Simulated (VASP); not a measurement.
# Sb3Au (Im-3m) in VASP: notebook

Sb3Au is run at these levels: r2SCAN; tasks: single point, relaxation of cell and atoms.

All numbers are computed with VASP 6.6.1; they aren't measurements. Logs are shortened: lines on timing, memory, paths and dates and some standing lists are left out, and cuts for length are marked.

**1. The cell of the first run**

It takes space group Im-3m (No. 229, cubic). The conventional cell has a = 5.911 Å, b = 5.911 Å, c = 5.911 Å, α = 90.00°, β = 90.00°, γ = 90.00°. Within 3.9 Å of Sb (site symmetry 4/mmm) lie 4 Sb at 2.96 Å and 2 Au at 2.96 Å. Within 3.9 Å of Au (site symmetry m-3m) lie 6 Sb at 2.96 Å.

**2. Single point, r2SCAN**

File POSCAR:

```
Sb3Au
1.0
   -2.9556054064      2.9556054064      2.9556054064
    2.9556054064     -2.9556054064      2.9556054064
    2.9556054064      2.9556054064     -2.9556054064
Sb Au
3 1
Direct
    0.0000000000      0.5000000000      0.5000000000
    0.5000000000      0.0000000000      0.5000000000
    0.5000000000      0.5000000000      0.0000000000
    0.0000000000      0.0000000000      0.0000000000
```

File INCAR.step1:

```
SYSTEM = Sb3Au
PREC = Accurate
ENCUT = 520
ISMEAR = -1
SIGMA = 0.02
LREAL = .FALSE.
LASPH = .TRUE.
NELM = 100
NBANDS = 21
GGA = PE
ALGO = Normal
EDIFF = 1E-4
LWAVE = .TRUE.
LCHARG = .FALSE.
```

File INCAR.step2:

```
SYSTEM = Sb3Au
PREC = Accurate
ENCUT = 520
EDIFF = 1E-6
ISMEAR = -1
SIGMA = 0.02
LREAL = .FALSE.
LASPH = .TRUE.
NELM = 100
ALGO = Normal
ISIF = 2
LWAVE = .FALSE.
LCHARG = .FALSE.
METAGGA = R2SCAN
LMIXTAU = .TRUE.
NBANDS = 21
ISTART = 1
```

File KPOINTS:

```
regular mesh
0
G
  6 6 6
  0 0 0
```

Potentials or basis: VASP PAW PBE potentials, release 64 (Sb, Au).

On the command line:

```console
> cat potpaw_PBE.64/Sb/POTCAR potpaw_PBE.64/Au/POTCAR > POTCAR
> cp INCAR.step1 INCAR
> mpirun -np 1 vasp_std > vasp.out
> cp INCAR.step2 INCAR
> mpirun -np 1 vasp_std > vasp.out
```

OUTCAR:

```text
SYSTEM = Sb3Au
   PREC = Accurate
   ENCUT = 520
   EDIFF = 1E-6
   ISMEAR = -1
   LREAL = .FALSE.
   LASPH = .TRUE.
   NELM = 100
   ISIF = 2
   METAGGA = R2SCAN
   ISTART = 1

 ion  position               nearest neighbor table
   1  0.000  0.500  0.500-   2 2.96   3 2.96   4 2.96   4 2.96   3 2.96   2 2.96
   2  0.500  0.000  0.500-   1 2.96   3 2.96   4 2.96   3 2.96   4 2.96   1 2.96
   3  0.500  0.500  0.000-   1 2.96   2 2.96   4 2.96   2 2.96   1 2.96   4 2.96
   4  0.000  0.000  0.000-   1 2.96   2 2.96   3 2.96   1 2.96   2 2.96   3 2.96

  LATTYP: Found a body centered cubic cell.
 ALAT       =     5.9112108128

  Lattice vectors:

 A1 = (  -2.9556054064,   2.9556054064,   2.9556054064)
 A2 = (   2.9556054064,  -2.9556054064,   2.9556054064)
 A3 = (   2.9556054064,   2.9556054064,  -2.9556054064)

Analysis of symmetry for initial positions (statically):
=====================================================================
 Subroutine PRICEL returns:
 Original cell was already a primitive cell.

 Routine SETGRP: Setting up the symmetry group for a
 body centered cubic supercell.

 Subroutine GETGRP returns: Found 48 space group operations
 (whereof 48 operations were pure point group operations)
 out of a pool of 48 trial point group operations.

The static configuration has the point symmetry O_h .

Analysis of symmetry for dynamics (positions and initial velocities):
=====================================================================
 Subroutine PRICEL returns:
 Original cell was already a primitive cell.

 Routine SETGRP: Setting up the symmetry group for a
 body centered cubic supercell.

 Subroutine GETGRP returns: Found 48 space group operations
 (whereof 48 operations were pure point group operations)
 out of a pool of 48 trial point group operations.

The dynamic configuration has the point symmetry O_h .

 Subroutine INISYM returns: Found 48 space group operations
 (whereof 48 operations are pure point group operations),
 and found     1 'primitive' translations

----------------------------------------------------------------------------------------

                                     Primitive cell

  volume of cell :     103.2760

  direct lattice vectors                    reciprocal lattice vectors
    -2.955605406  2.955605406  2.955605406     0.000000000  0.169170079  0.169170079
     2.955605406 -2.955605406  2.955605406     0.169170079  0.000000000  0.169170079
     2.955605406  2.955605406 -2.955605406     0.169170079  0.169170079  0.000000000

  length of vectors
     5.119258731  5.119258731  5.119258731     0.239242620  0.239242620  0.239242620

  position of ions in fractional coordinates (direct lattice)
     0.000000000  0.500000000  0.500000000
     0.500000000  0.000000000  0.500000000
     0.500000000  0.500000000  0.000000000
     0.000000000  0.000000000  0.000000000

  ion indices of the primitive-cell ions
   primitive index   ion index
                 1           1
                 2           2
                 3           3
                 4           4

----------------------------------------------------------------------------------------

 KPOINTS: regular mesh

Automatic generation of k-mesh.
 Grid dimensions read from file:
 generate k-points for:    6    6    6

 Generating k-lattice:

  Cartesian coordinates                     Fractional coordinates (reciprocal lattice)
     0.000000000  0.028195013  0.028195013     0.166666667  0.000000000  0.000000000
     0.028195013  0.000000000  0.028195013     0.000000000  0.166666667  0.000000000
     0.028195013  0.028195013  0.000000000     0.000000000  0.000000000  0.166666667

  Length of vectors
     0.039873770  0.039873770  0.039873770

  Shift w.r.t. Gamma in fractional coordinates (k-lattice)
     0.000000000  0.000000000  0.000000000

 Subroutine IBZKPT returns following result:
 ===========================================

 Found     16 irreducible k-points:

 Following reciprocal coordinates:
            Coordinates               Weight
  0.000000  0.000000  0.000000      1.000000
  0.166667  0.000000  0.000000     12.000000
  0.333333  0.000000  0.000000     12.000000
  0.500000  0.000000  0.000000      6.000000
  0.166667  0.166667  0.000000     24.000000
  0.333333  0.166667  0.000000     48.000000
[... 8 lines left out ...]
  0.500000  0.500000  0.333333     12.000000
  0.500000  0.500000  0.500000      1.000000
   k-points           NKPTS =     16   k-points in BZ     NKDIM =     16   number of bands    NBANDS=     21
   number of dos      NEDOS =    301   number of ions     NIONS =      4
   total plane-waves  NPLWV =  64000
   dimension x,y,z NGX =    40 NGY =   40 NGZ =   40
   dimension x,y,z NGXF=    80 NGYF=   80 NGZF=   80
   ions per type =               3   1
   NGX,Y,Z   is equivalent  to a cutoff of  12.99, 12.99, 12.99 a.u.
   NGXF,Y,Z  is equivalent  to a cutoff of  25.98, 25.98, 25.98 a.u.
 SYSTEM =  Sb3Au
   PREC   = accura    normal or accurate (medium, high low for compatibility)
   ISTART =      1    job   : 0-new  1-cont  2-samecut
   ICHARG =      0    charge: 1-file 2-atom 10-const
   ISPIN  =      1    spin polarized calculation?
   LNONCOLLINEAR =      F non collinear calculations
   LSORBIT =      F    spin-orbit coupling
   LASPH  =      T    aspherical Exc in radial PAW
   ENCUT  =  520.0 eV  38.22 Ry    6.18 a.u.   9.52  9.52  9.52*2*pi/ulx,y,z
   NELM   =    100;   NELMIN=  2; NELMDL=  0     # of ELM steps
   EDIFF  = 0.1E-05   stopping-criterion for ELM
   LREAL  =      F    real-space projection
   EDIFFG = 0.1E-04   stopping-criterion for IOM
   NSW    =      0    number of steps for IOM
   IBRION =     -1    ionic relax: 0-MD 1-quasi-New 2-CG
   NFREE  =      0    steps in history (QN), initial steepest desc. (CG)
   ISIF   =      2    stress and relaxation
   ISYM   =      2    0-nonsym 1-usesym 2-fastsym
   POTIM  = 0.5000    time-step for ionic-motion
   TEBEG  =    0.0;   TEEND  =   0.0 temperature during run
   PSTRESS=    0.0 pullay stress
   NELECT =      26.0000    total number of electrons
   NUPDOWN=      -1.0000    fix difference up-down
   EMIN   =  10.00;   EMAX   =-10.00  energy-range for DOS
   EFERMI =   0.00;   METHOD = LEGACY
   ISMEAR =    -1;   SIGMA  =   0.02  broadening in eV -4-tet -1-fermi 0-gaus
   EFERMI_NEDOS =   21; number of points for ismear=-14 and -15
   IALGO  =     38    algorithm
   IMIX   =      4    mixing-type and parameters
     AMIX     =   0.40;   BMIX     =  1.00
     AMIX_MAG =   1.60;   BMIX_MAG =  1.00
  volume/ion in A,a.u.               =      25.82       174.24
  Fermi-wavevector in a.u.,A,eV,Ry     =   1.033712  1.953432 14.538644  1.068560
  Thomas-Fermi vector in A             =   2.167972
   LORBIT       =      0    0 simple, 1 ext, 2 COOP (PROOUT), +10 PAW based schemes
   METAGGA = R2SCAN    functional components
   LHFCALC =     F    Hartree Fock is set to
   AEXX    =    0.0000 exact exchange contribution
   IVDW    =     0    specifies the selected vdW correction
   LEPSILON=     F    determine dielectric tensor
   LRPA    =     F    only Hartree local field effects (RPA)
 non-spin polarized calculation
  energy-cutoff  :      520.00
  volume of cell :      103.28
 maximum number of plane-waves:      2814
 NGX is ok and might be reduce to    40
   NGX = 19   NGY = 19   NGZ = 19

 number of electron      26.0000002 magnetization

 Free energy of the ion-electron system (eV)
  ---------------------------------------------------
  ext. energy  EPLUGINS =         0.00000000
  ---------------------------------------------------
  free energy    TOTEN  =      -127.37794869 eV

  energy without entropy =     -127.36805781  energy(sigma->0) =     -127.37300325

 E-fermi :   7.6810     XC(G=0): -10.8542

 val. band max:        7.6739265584   @ k =   0.3333   0.1667   0.0000
 cond. band min:       7.6895962138   @ k =  -0.3333   0.3333   0.1667
 fundamental gap:      0.0156696554
 Fermi energy:         7.6810300690

 k-point     1 :       0.0000    0.0000    0.0000
  band No.  band energies     occupation
      1      -5.3556      2.00000
      2      -0.0165      2.00000
      3      -0.0165      2.00000
      4       3.3056      2.00000
      5       3.3056      2.00000
      6       3.3056      2.00000
[... 13 lines left out ...]
     20      13.3679      0.00000
     21      13.3679      0.00000

 k-point     2 :       0.1667    0.0000    0.0000
  band No.  band energies     occupation
      1      -5.1279      2.00000
      2      -0.6799      2.00000
      3      -0.1512      2.00000
      4       2.8471      2.00000
      5       3.0134      2.00000
      6       3.3404      2.00000
[... 13 lines left out ...]
     20      12.8964      0.00000
     21      13.7339      0.00000

 k-point     3 :       0.3333    0.0000    0.0000
  band No.  band energies     occupation
      1      -4.4740      2.00000
      2      -1.9609      2.00000
      3      -0.3621      2.00000
      4       2.4319      2.00000
      5       2.4359      2.00000
      6       2.7404      2.00000
[... 13 lines left out ...]
     20      14.5059      0.00000
     21      15.0955      0.00000
[... 265 lines left out ...]
 k-point    15 :       0.5000    0.5000    0.3333
  band No.  band energies     occupation
      1      -3.3416      2.00000
      2      -3.0951      2.00000
      3      -0.1958      2.00000
      4       2.0544      2.00000
      5       2.2931      2.00000
      6       2.7629      2.00000
[... 13 lines left out ...]
     20      14.8290      0.00000
     21      15.2478      0.00000

 k-point    16 :       0.5000    0.5000    0.5000
  band No.  band energies     occupation
      1      -3.1797      2.00000
      2      -3.1797      2.00000
      3       0.3743      2.00000
      4       1.9706      2.00000
      5       1.9706      2.00000
      6       1.9706      2.00000
[... 13 lines left out ...]
     20      14.6012      0.00000
     21      14.6012      0.00000

------------------------ aborting loop because EDIFF is reached ----------------------------------------

  FORCE on cell =-STRESS in cart. coord.  units (eV):
  Direction    XX          YY          ZZ          XY          YZ          ZX
  --------------------------------------------------------------------------------------
  -------------------------------------------------------------------------------------
  Total       -0.0084333     -0.0084333     -0.0084333      0.0000000      0.0000000      0.0000000
  in kB       -0.1308307     -0.1308307     -0.1308307      0.0000000      0.0000000      0.0000000
  external PRESSURE =      -0.1308307 kB  Pullay stress =       0.0000000 kB

 VOLUME and BASIS-vectors are now :
 -----------------------------------------------------------------------------
  energy-cutoff  :      520.00
  volume of cell :      103.28
      direct lattice vectors                 reciprocal lattice vectors
    -2.955605406  2.955605406  2.955605406     0.000000000  0.169170079  0.169170079
     2.955605406 -2.955605406  2.955605406     0.169170079  0.000000000  0.169170079
     2.955605406  2.955605406 -2.955605406     0.169170079  0.169170079  0.000000000

 POSITION                                       TOTAL-FORCE (eV/Angst)
 -----------------------------------------------------------------------------------
      2.95561      0.00000      0.00000         0.000000     -0.000000     -0.000000
      0.00000      2.95561      0.00000         0.000000      0.000000      0.000000
      0.00000      0.00000      2.95561        -0.000000      0.000000      0.000000
      0.00000      0.00000      0.00000         0.000000     -0.000000      0.000000
 -----------------------------------------------------------------------------------
    total drift:                               -0.000000      0.000000      0.000000

  FREE ENERGIE OF THE ION-ELECTRON SYSTEM (eV)
  ---------------------------------------------------
  free  energy   TOTEN  =      -127.3779486852 eV

  energy  without entropy=     -127.3680578081  energy(sigma->0) =     -127.37300325
```

Run time: 1.8 min. Hardware: 1 thread of AMD EPYC 7R13 (Zen 3), shared host; peak memory 0.23 GiB.

What came out:

* Free energy: -127.3779 eV
* Pressure: 0.0 GPa
* Band gap on the k mesh: zero (band 13 reaches 8.75 eV, above the bottom of band 14 at 5.97 eV)

Caveat: the PAW data sets were made with another functional, which shifts forces and pressure a little; spin-orbit coupling is left out, which moves the levels of the heavy elements.

**3. Relaxation of cell and atoms, r2SCAN**

This run uses another cell than the first one, of 26.45 Å³/atom, 1.024 times its volume.

File POSCAR:

```
Sb3Au
1.0
   -2.9795066838      2.9795066838      2.9795066838
    2.9795066838     -2.9795066838      2.9795066838
    2.9795066838      2.9795066838     -2.9795066838
Sb Au
3 1
Direct
    0.0000000000      0.5000000000      0.5000000000
    0.5000000000      0.0000000000      0.5000000000
    0.5000000000      0.5000000000      0.0000000000
    0.0000000000      0.0000000000      0.0000000000
```

File INCAR.step1:

```
SYSTEM = Sb3Au
PREC     = Accurate       ! precision mode
ENCUT    = 600            ! plane-wave cutoff, eV
ISMEAR   = -1             ! smearing method
SIGMA    = 0.02           ! smearing width, eV
LREAL    = .False.        ! projectors in reciprocal space
LASPH    = .True.         ! aspherical terms in the spheres
NELM     = 100            ! most SCF steps
GGA      = PE             ! functional
ALGO     = Normal         ! electronic algorithm
EDIFF    = 1E-4           ! SCF threshold, eV
LWAVE    = .True.         ! write WAVECAR
LCHARG   = .False.        ! write CHGCAR
```

File INCAR.step2:

```
SYSTEM = Sb3Au
PREC     = Accurate       ! precision mode
ENCUT    = 600            ! plane-wave cutoff, eV
EDIFF    = 1E-6           ! SCF threshold, eV
ISMEAR   = -1             ! smearing method
SIGMA    = 0.02           ! smearing width, eV
LREAL    = .False.        ! projectors in reciprocal space
LASPH    = .True.         ! aspherical terms in the spheres
NELM     = 100            ! most SCF steps
ALGO     = Normal         ! electronic algorithm
ISIF     = 3              ! what is computed and relaxed
LWAVE    = .False.        ! write WAVECAR
LCHARG   = .False.        ! write CHGCAR
METAGGA  = R2SCAN         ! meta-GGA
LMIXTAU  = .True.       
IBRION   = 2              ! ionic algorithm
NSW      = 80             ! ionic steps
EDIFFG   = -0.005         ! ionic threshold
ISTART   = 1
```

File KPOINTS:

```
regular mesh
0
Gamma
  6 6 6
  0 0 0
```

Potentials or basis: VASP PAW PBE potentials, release 64 (Sb, Au).

On the command line:

```console
> cat potpaw_PBE.64/Sb/POTCAR potpaw_PBE.64/Au/POTCAR > POTCAR
> cp INCAR.step1 INCAR
> mpirun -np 1 vasp_std > vasp.out
> cp INCAR.step2 INCAR
> mpirun -np 1 vasp_std > vasp.out
```

Wall time 6 min (1 thread of AMD EPYC 7R13 (Zen 3), shared host); peak memory 0.27 GiB.

The run converged. Its results:

| Property | Result |
| --- | --- |
| Free energy | -127.3777 eV |
| Relaxed volume | 25.82 Å³/atom |
| Relaxed cell | a = 5.119 Å, b = 5.119 Å, c = 5.119 Å, α = 109.47°, β = 109.47°, γ = 109.47° |
| Space group after relaxing (to 0.05 Å) | Im-3m (No. 229) |
| Energy gained by relaxing | 3.5 meV/atom |
| Ionic steps | 3 |
| Pressure after relaxing | 0.0 GPa |
| Band gap on the k mesh | zero (band 13 reaches 8.76 eV, above the bottom of band 14 at 5.97 eV) |

Step by step:
```tsv
step	energy change (eV)	largest force (eV/Å)	pressure (GPa)	volume (Å³)
1	0.0000	0.0000	-1.71	105.80
2	-0.0068	0.0000	1.34	101.53
3	-0.0139	0.0000	0.01	103.27
```

Final structure:
```
Sb Au
1.0
    -2.95552    2.95552    2.95552
     2.95552   -2.95552    2.95552
     2.95552    2.95552   -2.95552
Sb Au
3 1
Direct
  0.00000 0.50000 0.50000
  0.50000 0.00000 0.50000
  0.50000 0.50000 0.00000
  0.00000 0.00000 0.00000
```

Levels at points of the mesh, in eV from the Fermi level:
| k point | band 9 | band 10 | band 11 | band 12 | band 13 | band 14 | band 15 | band 16 | band 17 |
| --- | --- | --- | --- | --- | --- | --- | --- | --- | --- |
| (0.00, 0.00, 0.00) | -4.12 | -3.47 | -3.47 | -1.71 | -1.71 | -1.71 | -0.98 | 4.04 | 4.04 |
| (0.50, 0.00, 0.00) | -3.26 | -3.18 | -2.42 | -0.62 | -0.03 | 0.11 | 1.35 | 2.90 | 5.10 |
| (0.50, 0.50, 0.50) | -4.21 | -3.82 | -3.82 | -0.21 | -0.21 | -0.21 | 0.76 | 6.80 | 6.80 |

Caveat: the PAW data sets were made with another functional, which shifts forces and pressure a little; spin-orbit coupling is left out, which moves the levels of the heavy elements.
